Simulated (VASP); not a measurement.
# What goes wrong when the modes of EuCd2As2 are computed with a bad input, part 3 of 3

Some phonon runs on EuCd2As2 get a fault in the input on purpose. Which of them show, and how? The starting structure is a computed structure from the Materials Project.

VASP 6.6.1.

Results so far: reference Eg (2) 182.6 cm⁻¹.

## 4. Modes with a cutoff far too low

Level of this step: LDA, spin-polarised from a ferromagnetic start; plane waves and PAW (Eu, Cd, As) (VASP).

A slip made on purpose: a cutoff far too low. Against step 2 the input has ENCUT = 190 (also changed: NELM).

INCAR reads:

```
SYSTEM = EuCd2As2
PREC = Accurate
ENCUT = 190
EDIFF = 1E-08
NELM = 60
ISMEAR = 1
SIGMA = 0.15
LREAL = .FALSE.
ALGO = Normal
GGA = CA
NBANDS = 39
ISPIN = 2
MAGMOM = 7 0 0 0 0
LASPH = .TRUE.
LMAXMIX = 6
AMIX = 0.2
BMIX = 1E-04
AMIX_MAG = 0.8
BMIX_MAG = 1E-04
LORBIT = 11
LWAVE = .FALSE.
LCHARG = .FALSE.
KPAR = 8
IBRION = 6
NFREE = 2
POTIM = 0.015
NSW = 1
ISIF = 2
```

POSCAR reads:

```
EuCd2As2
1.0
    4.3700716704      0.0000000000      0.0000000000
   -2.1850358352      3.7845930829      0.0000000000
    0.0000000000      0.0000000000      6.9728883448
Eu Cd As
1 2 2
Direct
    0.0000000000      0.0000000000      0.0000000000
    0.3333333333      0.6666666667      0.6369447375
    0.6666666667      0.3333333333      0.3630552625
    0.3333333333      0.6666666667      0.2358828810
    0.6666666667      0.3333333333      0.7641171190
```

KPOINTS reads:

```
Automatic mesh
0
Gamma
9 9 6
0 0 0
```

The projector-augmented-wave data sets are Eu, Cd and As (PBE family, release 64).

Run with:

```sh
$ mpirun -np 8 vasp_std
```

Output:

```text
[banner, memory and clock lines left out]
running    8 mpi-ranks, on    1 nodes
[...]
[... a notice as in an earlier step ...]

 [... a notice as in an earlier step ...]

 LDA part: xc-table for (Slater(with rela. corr.)+CA(PZ))
 , standard interpolation
 POSCAR, INCAR and KPOINTS ok, starting setup
[...]
entering main loop
       N       E                     dE             d eps       ncg     rms          rms(c)
DAV:   1     0.237764325629E+03    0.23776E+03   -0.11949E+04  9716   0.667E+02
DAV:   2    -0.350532735332E+01   -0.24127E+03   -0.21557E+03 10485   0.197E+02
DAV:   3    -0.263433516001E+02   -0.22838E+02   -0.22545E+02 11460   0.602E+01
DAV:   4    -0.268190025416E+02   -0.47565E+00   -0.47468E+00 12965   0.831E+00
[...]
DAV:  37    -0.258018766417E+02   -0.12875E-06   -0.11517E-08  7985   0.427E-04    0.791E-04
DAV:  38    -0.258018766772E+02   -0.35478E-07   -0.38222E-09  5231   0.220E-04    0.132E-03
DAV:  39    -0.258018766837E+02   -0.64274E-08   -0.46320E-09  5156   0.213E-04
   1 F= -.25801877E+02 E0= -.25814133E+02  d E =0.367687E-01  mag=     6.9753
[... from here on, the cycles between the ionic steps are left out ...]
   2 F= -.25801466E+02 E0= -.25813723E+02  d E =0.367711E-01  mag=     6.9753
   3 F= -.25801466E+02 E0= -.25813723E+02  d E =0.367710E-01  mag=     6.9753
   4 F= -.25801336E+02 E0= -.25813590E+02  d E =0.367613E-01  mag=     6.9753
   5 F= -.25801336E+02 E0= -.25813590E+02  d E =0.367612E-01  mag=     6.9753
   6 F= -.25801464E+02 E0= -.25813720E+02  d E =0.367691E-01  mag=     6.9753
   7 F= -.25801464E+02 E0= -.25813720E+02  d E =0.367691E-01  mag=     6.9753
   8 F= -.25802906E+02 E0= -.25815141E+02  d E =0.367040E-01  mag=     6.9753
   9 F= -.25800157E+02 E0= -.25812434E+02  d E =0.368310E-01  mag=     6.9754
  10 F= -.25801185E+02 E0= -.25813441E+02  d E =0.367663E-01  mag=     6.9753
  11 F= -.25801185E+02 E0= -.25813441E+02  d E =0.367661E-01  mag=     6.9753
  12 F= -.25801768E+02 E0= -.25814100E+02  d E =0.369983E-01  mag=     6.9755
  13 F= -.25800850E+02 E0= -.25813023E+02  d E =0.365201E-01  mag=     6.9751
 Finite differences progress:
  Degree of freedom:   6/  6
  Displacement:        2/  2
  Total:              12/ 12
```

Wall time 3.3 min (8 MPI ranks of Intel Xeon 6975P-C (Granite Rapids), shared host); peak memory 5.9 GiB; 26 min of CPU time.

OUTCAR, selected parts (step 4):

```text
  Total      -51.9100964    -51.9100964    -52.0194914      0.0000000      0.0000000      0.0000000
  in kB     -721.1771464   -721.1771464   -722.6969510      0.0000000      0.0000000      0.0000000
  external PRESSURE =    -721.6837479 kB  Pullay stress =       0.0000000 kB

 POSITION                                       TOTAL-FORCE (eV/Angst)
 -----------------------------------------------------------------------------------
      0.00000      0.00000      0.00000        -0.000000      0.000000     -0.016253
     -0.00000      2.52306      4.44134        -0.000000     -0.000000      0.066857
      2.18504      1.26153      2.53154        -0.000000      0.000000     -0.098844
     -0.00000      2.52306      1.62978         0.000000      0.000000      0.105669
      2.18504      1.26153      5.32810         0.000000      0.000000     -0.057430
 -----------------------------------------------------------------------------------
    total drift:                               -0.000000      0.000000      0.000297

  FREE ENERGIE OF THE ION-ELECTRON SYSTEM (eV)
  ---------------------------------------------------
  free  energy   TOTEN  =       -25.8008499377 eV

  energy  without entropy=      -25.8373699977  energy(sigma->0) =      -25.81302329

 magnetization (x)
# of ion       s       p       d       f       tot
--------------------------------------------------
    1       -0.005  -0.052   0.065   6.601   6.609
    2        0.007   0.002   0.002   0.000   0.011
    3        0.007   0.002   0.002   0.000   0.011
    4       -0.002  -0.016   0.005   0.000  -0.013
    5       -0.002  -0.016   0.005   0.000  -0.013
--------------------------------------------------
tot          0.005  -0.082   0.080   6.601   6.604

[... 1 part as in an earlier step ...]

[... 2 further parts left out ...]
[key lines of the parts left out:]
E-fermi :   4.0718
```

The last energy, forces and stress in OUTCAR belong to the last displaced cell, not to that of POSCAR.

With a cutoff far too low the modes are at the top Eg (2) 178.1, Eu (2) 168.9 cm⁻¹, at the bottom A1g (1) 75.7, Eg (1) 37.7 cm⁻¹, with 4 more of the listed ones between; the largest shift is -27.1 cm⁻¹, in Eg (1), from the reference.

## 5. Comparison

```tsv
run	ended	Eg (2)	Eu (2)	A1g (2)	A2u (2)	A2u (1)	A1g (1)	Eu (1)	Eg (1)	core minutes
reference	converged	182.6	170.5	162.4	134.0	112.8	98.9	90.0	64.8	125.0
a k mesh far too coarse	not converged	-	-	-	-	-	-	-	-	5.73
a cutoff far too low	converged	178.1	168.9	159.4	130.0	110.3	75.7	86.2	37.7	26.5
```

Modes are in cm⁻¹, degenerate ones as one, matched between runs by symmetry and order. A number in brackets counts the listed modes of one symmetry from the lowest. The symmetry labels come from an automatic analysis and can be wrong where levels nearly coincide. Core minutes are wall time times ranks of the run shown, on a shared host.

## 6. Results

```yaml
eg_2_reference: 182.6 cm⁻¹
eg_1_reference: 64.8 cm⁻¹
eg_2_a_cutoff_far_too_low: 178.1 cm⁻¹
eg_1_a_cutoff_far_too_low: 37.7 cm⁻¹
run_with_a_k_mesh_far_too_coarse: not converged
```

**Reading.** The run with a k mesh far too coarse didn't converge. Finished, but with signs in the output that stand out against the reference: a cutoff far too low, with modes off by up to -27 cm⁻¹, in Eg (1) (signs: a pressure of -72.1 GPa on the undisplaced cell and forces of up to 0.09 eV/Å on the undisplaced atoms). Further runs on this material are not shown.

[Lines on the potential files, build, host, timing and source positions are cut from VASP's logs without a mark.]

[Logs are printed without paths, hosts, clocks, repeated set-up lines and the standing remarks that a program may print on its own settings, such as how far it seeks lower states.]

[Hosts, paths, dates, database ids (printed as entryN), source tags and the programs' standing remarks are cut or masked in the printed files.]
